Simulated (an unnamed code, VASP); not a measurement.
# Cross-check of CaF2 (Fluorite) between VASP and the unnamed code

Wanted: the spread between two codes on one cell, functional and k mesh.

Program: the unnamed code. Level of theory: plane waves, with VASP 6.6.1 beside it; zone-centre phonons at PBEsol with D3(BJ). Results are calculated unless marked as measured.

## 1. Set-up

Symmetry: Fm-3m, No. 225, cubic system. The conventional cell has a = 5.389 Å, b = 5.389 Å, c = 5.389 Å, α = 90.00°, β = 90.00°, γ = 90.00°. Ca has 8 F at 2.33 Å nearest. Nearest to F lie 4 Ca at 2.33 Å. Farther neighbours and most contacts between anions are not listed.

## 2. The unnamed code: zone-centre phonons, PBEsol with D3(BJ)

The unnamed code runs on its default PAW (the set named soft_2) files.

Second derivatives magnify differences that forces hide, and they need a tight electronic threshold.

Contents of input.yaml:

```yaml
crystal:
  lattice:
    - [0.0, 2.6947147544, 2.6947147544]
    - [2.6947147544, 0.0, 2.6947147544]
    - [2.6947147544, 2.6947147544, 0.0]
  atoms:
    - { symbol: Ca, position: [0.0, 0.0, 0.0] }
    - { symbol: F, position: [0.75, 0.75, 0.75] }
    - { symbol: F, position: [0.25, 0.25, 0.25] }
hamiltonian:
  xc: pbesol
  pseudopotentials: { kind: paw }
  dispersion: d3bj
kpoints:
  mp_grid: { grid: [8, 8, 8] }
scf:
  occupations: { method: gaussian, width: 0.03 }
phonons:
  method: dfpt
  qpoints: [[0, 0, 0]]
```

Started as:

```console
$ dft run input.yaml --threads 4 --pin off --max-ram 9216MiB --backend cpu --events-out ev --progress --plain --runs-dir out
```

Numbers of over 12 decimals in the logs are rounded to 6 here.

Output:

```text
zone centre: on kpoints.mp_grid the ground state, and the responses unless they are solved on pairs of k-points, stand on 59 of the mesh's 512 k-points, reduced under 8 symmetry operations, with k and −k counted as one. Each operation leaves every solved displacement unchanged or reverses it
Engine: dft, x86_64-unknown-linux-gnu
Pseudopotentials: kind: paw
Pseudopotential: Ca, paw, valence charge 10, recommended cutoff 420 eV (normal), Ca.paw
Pseudopotential: F, paw, valence charge 7, recommended cutoff 420 eV (normal), F.paw
Functional definition: PBEsol
  exchange = pbesol_x
  correlation = pbesol_c
Crystal: 3 atoms, lattice volume = 39.135 Å³
Basis set: ecut = 420 eV, 749 PW (Γ), exchange–correlation on 54×54×54 points (8 copies of the dense FFT grid, shifted against one another)
Bands: 16, of which v1, the nominal top of the filled ones, is band 12 counted from 1 (11 counted from 0)
Symmetry: 48 space group operations
k-points: 59 of 512 (irreducible under 8 space group operations, time reversal used)
Non-local potential: Ca, projectors of the file, l = 0: 3, l = 1: 2, l = 2: 2
Non-local potential: F, projectors of the file, l = 0: 2, l = 1: 2, l = 2: 1
PAW form: soft (Blöchl's): semilocal exchange-correlation on the pseudo side does not see the compensation charge
PAW frozen core: Ca, regenerated for the run's functional, and the local potential with it (the file was generated under x = pbe(κ = 0.804, μ = 0.219515), c = pbe(β = 0.066725))
PAW frozen core: F, regenerated for the run's functional, and the local potential with it (the file was generated under x = pbe(κ = 0.804, μ = 0.219515), c = pbe(β = 0.066725))
PAW one-centre angular grid: Ca, 110 points (default); XC on 64 Gauss nodes
PAW one-centre angular grid: F, 110 points (default); XC on 64 Gauss nodes
Initial density: superposition of atomic densities (neutral atoms: chi_scale 0, normalization atom), corrected by the library's trained network
Initial wavefunctions: pseudopotential atomic-orbital guess
Functional: x = pbesol(κ = 0.804, μ = 0.123457), c = pbesol(β = 0.046)
SCF iter   1: F=—  HF=-3401.343802 eV  |F-HF|=—  |Δ(HF+E_count)|=         —  Δρ=1.37e-2  dr2=4.56e-2  ethr=1.77e-3  ⟨swp⟩=6.8  Hψ=5941  notcnv=0
preconditioner: auto → none  [insulator: Δε(μ)=7.188 eV  Ē_g=18.423 eV  σ=0.030 eV  W_gap=1.00  n_scr=14 (ndim 8)  ℏωp=27.8 eV  f_vac=0.109  D(μ)=0.00/eV (n_scr^D=0)  ε∞_Penn≈3.3]
SCF iter   2: F=—  HF=-3401.330991 eV  |F-HF|=—  |Δ(HF+E_count)|=   1.28e-2  Δρ=5.71e-3  dr2=6.87e-3  ethr=1.90e-4  ⟨swp⟩=2.0  Hψ=2291  notcnv=0
SCF iter   3: F=—  HF=-3401.328893 eV  |F-HF|=—  |Δ(HF+E_count)|=   2.10e-3  Δρ=8.05e-4  dr2=1.76e-4  ethr=2.86e-5  ⟨swp⟩=2.0  Hψ=1598  notcnv=0
SCF iter   4: F=—  HF=-3401.328920 eV  |F-HF|=—  |Δ(HF+E_count)|=   2.68e-5  Δρ=2.73e-4  dr2=8.38e-6  ethr=7.35e-7  ⟨swp⟩=3.0  Hψ=1650  notcnv=0
SCF iter   5: F=—  HF=-3401.328929 eV  |F-HF|=—  |Δ(HF+E_count)|=   9.00e-6  Δρ=4.41e-5  dr2=5.81e-7  ethr=3.49e-8  ⟨swp⟩=2.1  Hψ=1340  notcnv=0
SCF iter   6: F=—  HF=-3401.328929 eV  |F-HF|=—  |Δ(HF+E_count)|=   3.43e-7  Δρ=5.65e-6  dr2=8.56e-9  ethr=2.42e-9  ⟨swp⟩=2.0  Hψ=1298  notcnv=0
SCF iter   7: F=—  HF=-3401.328929 eV  |F-HF|=—  |Δ(HF+E_count)|=   9.60e-9  Δρ=3.94e-7  dr2=4.41e-11  ethr=3.57e-11  ⟨swp⟩=2.1  Hψ=1587  notcnv=0
SCF iter   8: F=-3401.328929 eV  HF=-3401.328929 eV  |F-HF|=3.64e-12  |Δ(HF+E_count)|=  4.09e-11  Δρ=1.16e-7  dr2=4.23e-12  ethr=1.00e-12  ⟨swp⟩=5.4  Hψ=3961  notcnv=0
SCF 1 converged in 8 iterations: F = -3401.328929 eV  dr2 = 4.23e-12
  greatest PAW one-centre occupation: 0.996 electrons in one spin orbital (limit 2), on the Ca atom at site 0 (counted from 0), in its partial waves of l = 0
DFPT response loops at Γ: preconditioner auto → none (the input reference at scf.mixing.eps_inf says where Resta's filter doesn't serve); β = 0.50; Broyden in place of MSR1
SCF converged after 8 iterations
Free energy (F): -3401.328929 eV
Harris-Foulkes:  -3401.328929 eV  (|F-HF|=3.64e-12)
Internal energy: -3401.328929 eV  (E = F + TS)
E sigma→0 (E₀):  -3401.328929 eV
Fermi energy:    7.280064 eV
--- Per-component energies (eV) ---
  E_band       = -177.824809
  E_kinetic    = 693.320235
  E_local      = -1752.682788  (includes V_loc(G=0)·N_el)
  E_nonlocal   = 212.029585
  E_hartree    = 620.969905
  E_xc         = -294.982496
  E_vxc        = -375.676887  (∫ρ·V_xc dr)
  E_paw        = -1224.361531  (= ΣΔE_a)
  E_vpaw       = -196.758777  (= ΣTr[D̂ρ^β])
  E_aug_tail   = 0.004065  (compensation charges beyond the density's cutoff)
  E_ewald      = -1655.384516
  E_disp       = -0.445067  (pairwise vdW)
  E_core_change = 0.203680  (= ΣΔE_core)
  E_smearing   = -0.000000  (= −TS)
  E_closure    = 0.000000  (closes the sum)
  Σ components = -3401.328929   (vs F -3401.328929, Δ=0.00e0)
--- Band table (eV; the first three rows and the last of 59) ---
  k-point 0: bands = [... 8 lower, 1.3373, 3.3413, 3.3413, 3.3413, 10.9543, 12.8852, 12.8852, 15.1528]
  k-point 1: bands = [... 8 lower, 1.4788, 3.1478, 3.2647, 3.2647, 11.3654, 12.9233, 12.9233, 14.9900]
  k-point 2: bands = [... 8 lower, 1.8159, 2.7436, 3.0712, 3.0712, 12.2830, 13.0125, 13.0125, 14.7282]
  k-point 58: bands = [... 8 lower, 2.5088, 2.5088, 3.3034, 3.5084, 12.0860, 13.5299, 13.7503, 13.7503]
--- Phonons (Γ-DFPT): 2 representative perturbations + reference, on 59 of 512 k-points (Σ response iterations 8) ---
  k mesh reduced under 8 symmetry operations, with k and −k counted as one. Each operation leaves every solved displacement unchanged or reverses it
  ASR residual: 6.480e-5 → 0.000e0 eV/Å²; symmetrization residual: 3.380e-7 eV/Å²
  pairwise dispersion correction: d3bj (s6 = 1.0, s8 = 2.9491, a1 = 0.4466, a2_bohr = 6.1742), with the weights of each atom's references fixed at the reference crystal's, and the forces and stress that the weights' published response gives there kept as a pressure on the atom's counted neighbours (hamiltonian.dispersion)
  ASR residual per site (eV/Å²): 2.99e-5 6.48e-5 6.48e-5
  Γ frequencies (cm⁻¹): 0.00 0.00 0.00 260.89 260.89 260.89 327.77 327.77 327.77
  non-analytic LO–TO correction: not included (Born effective charges unavailable; polar crystals: no LO–TO splitting at Γ)
--- Phonons (arbitrary-q DFPT): 1 explicit q-point ---
  q = [0, 0, 0] (of the zone-centre solve; hermiticity 1.36e-7, symmetrization 2.90e-14): -0.00 -0.00 0.00 260.89 260.89 260.89 327.77 327.77 327.77
  sum rule: each row above includes the acoustic sum rule's correction from the zone centre's row sums; it moved no ω² by more than (0.96 cm⁻¹)²
```

The job ended after 2.3 s (4 threads of Intel Xeon Platinum 8488C (Sapphire Rapids), shared host; peak memory 0.48 GiB).

Reading the cycles: dr2 is the Hartree energy of the density residual (eV), the measure of convergence; HF is the Harris–Foulkes estimate of the energy, which meets the free energy F at convergence.

## 3. VASP: zone-centre phonons, PBEsol with D3(BJ)

The same cell, functional, mesh and smearing now go to VASP, with its own data sets and cutoff.

Lines of VASP's logs that name or quote its potential files are left out.

Contents of INCAR:

```
SYSTEM = CaF2
PREC = Accurate
ENCUT = 520
EDIFF = 1E-08
NELM = 100
ISMEAR = 0
SIGMA = 0.03
LREAL = .FALSE.
ALGO = Normal
GGA = PS
IVDW = 12
NBANDS = 18
LORBIT = 11
LWAVE = .FALSE.
LCHARG = .FALSE.
KPAR = 2
IBRION = 6
NFREE = 2
POTIM = 0.015
NSW = 1
ISIF = 2
```

Contents of POSCAR:

```
CaF2
1.0
    0.0000000000      2.6947147544      2.6947147544
    2.6947147544      0.0000000000      2.6947147544
    2.6947147544      2.6947147544      0.0000000000
Ca F
1 2
Direct
    0.0000000000      0.0000000000      0.0000000000
    0.7500000000      0.7500000000      0.7500000000
    0.2500000000      0.2500000000      0.2500000000
```

Contents of KPOINTS:

```
Automatic mesh
0
Gamma
8 8 8
0 0 0
```

PAW data sets: Ca_sv and F (PBE family, release 64).

Started as:

```console
$ mpirun -np 2 vasp_std
```

Output:

```text
[banner, memory and clock lines left out]
running    2 mpi-ranks, on    1 nodes
 distrk:  each k-point on    1 cores,    2 groups
 distr:  one band on    1 cores,    1 groups

 POSCAR found type information on POSCAR CaF
 POSCAR found :  2 types and       3 ions
|                                                                             |
|               ----> ADVICE to this user running VASP <----                  |
|                                                                             |
|     You enforced a specific xc type in the INCAR file but a different       |
|     [... a line on the potential file left out ...]
|     I HOPE YOU KNOW WHAT YOU ARE DOING!                                     |
|                                                                             |

 LDA part: xc-table for (Slater+PW92), standard interpolation
 POSCAR, INCAR and KPOINTS ok, starting setup
 FFT: planning ... GRIDC
 FFT: planning ... GRID_SOFT
 FFT: planning ... GRID
 WAVECAR not read
 entering main loop
       N       E                     dE             d eps       ncg     rms          rms(c)
DAV:   1     0.217361002343E+03    0.21736E+03   -0.13772E+04  1044   0.137E+03
DAV:   2    -0.816472180419E+01   -0.22553E+03   -0.21760E+03  1308   0.363E+02
DAV:   3    -0.186097013627E+02   -0.10445E+02   -0.10414E+02  1104   0.836E+01
DAV:   4    -0.189736975615E+02   -0.36400E+00   -0.36369E+00  1754   0.125E+01
DAV:   5    -0.189762517731E+02   -0.25542E-02   -0.25542E-02  1120   0.114E+00    0.736E+00
DAV:   6    -0.178935339702E+02    0.10827E+01   -0.47465E+00  1080   0.155E+01    0.301E+00
DAV:   7    -0.178813827044E+02    0.12151E-01   -0.13430E-01  1248   0.344E+00    0.164E+00
DAV:   8    -0.178899829554E+02   -0.86003E-02   -0.31667E-02  1284   0.200E+00    0.178E-01
DAV:   9    -0.178929164758E+02   -0.29335E-02   -0.70596E-03  1264   0.602E-01    0.136E-01
DAV:  10    -0.178935654941E+02   -0.64902E-03   -0.13422E-03  1118   0.297E-01    0.157E-02
DAV:  11    -0.178935757794E+02   -0.10285E-04   -0.47256E-05  1466   0.573E-02    0.719E-03
DAV:  12    -0.178935811357E+02   -0.53563E-05   -0.11872E-05  1238   0.272E-02    0.402E-03
DAV:  13    -0.178935808908E+02    0.24494E-06   -0.28191E-06  1298   0.136E-02    0.313E-03
DAV:  14    -0.178935806384E+02    0.25238E-06   -0.75239E-07  1198   0.729E-03    0.390E-04
DAV:  15    -0.178935806363E+02    0.20727E-08   -0.21562E-08  1182   0.145E-03
   1 F= -.18338515E+02 E0= -.18338515E+02  d E =-.302191E-25
[...]
2 F= -.18337933E+02 E0= -.18337933E+02  d E =-.300824E-25
[...]
3 F= -.18337933E+02 E0= -.18337933E+02  d E =-.301507E-25
[...]
4 F= -.18337947E+02 E0= -.18337947E+02  d E =-.328152E-25
 Finite differences progress:
  Degree of freedom:   2/  2
  Displacement:        1/  2
  Total:               3/  4
 bond charge predicted
       N       E                     dE             d eps       ncg     rms          rms(c)
DAV:   1    -0.178889666751E+02    0.40459E-02   -0.44056E+00  3438   0.155E+01    0.156E-01
DAV:   2    -0.178933105383E+02   -0.43439E-02   -0.48605E-02  3594   0.165E+00    0.898E-02
DAV:   3    -0.178930728993E+02    0.23764E-03   -0.11088E-03  5386   0.259E-01    0.410E-02
DAV:   4    -0.178930087538E+02    0.64146E-04   -0.29796E-04  3804   0.174E-01    0.135E-02
DAV:   5    -0.178930129969E+02   -0.42431E-05   -0.47401E-05  3562   0.531E-02    0.983E-03
DAV:   6    -0.178930130973E+02   -0.10044E-06   -0.17973E-06  4686   0.137E-02    0.472E-03
DAV:   7    -0.178930127531E+02    0.34415E-06   -0.15949E-06  3918   0.137E-02    0.997E-04
DAV:   8    -0.178930127729E+02   -0.19739E-07   -0.26993E-07  3596   0.449E-03    0.739E-04
DAV:   9    -0.178930127725E+02    0.34561E-09   -0.73660E-09  2438   0.705E-04
   5 F= -.18337947E+02 E0= -.18337947E+02  d E =-.322663E-25
 Finite differences progress:
  Degree of freedom:   2/  2
  Displacement:        2/  2
  Total:               4/  4
```

Hardware: 2 MPI ranks of Intel Xeon Platinum 8488C (Sapphire Rapids), shared host.

(Part 1 of 2 ends here.)

[Lines on the potential files, build, host, timing and source positions are cut from VASP's logs without a mark.]

[Logs are printed without paths, hosts, clocks, repeated set-up lines and the standing remarks that a program may print on its own settings, such as how far it seeks lower states.]

[Hosts, paths, dates, database ids (printed as entryN), source tags and the programs' standing remarks are cut or masked in the printed files.]
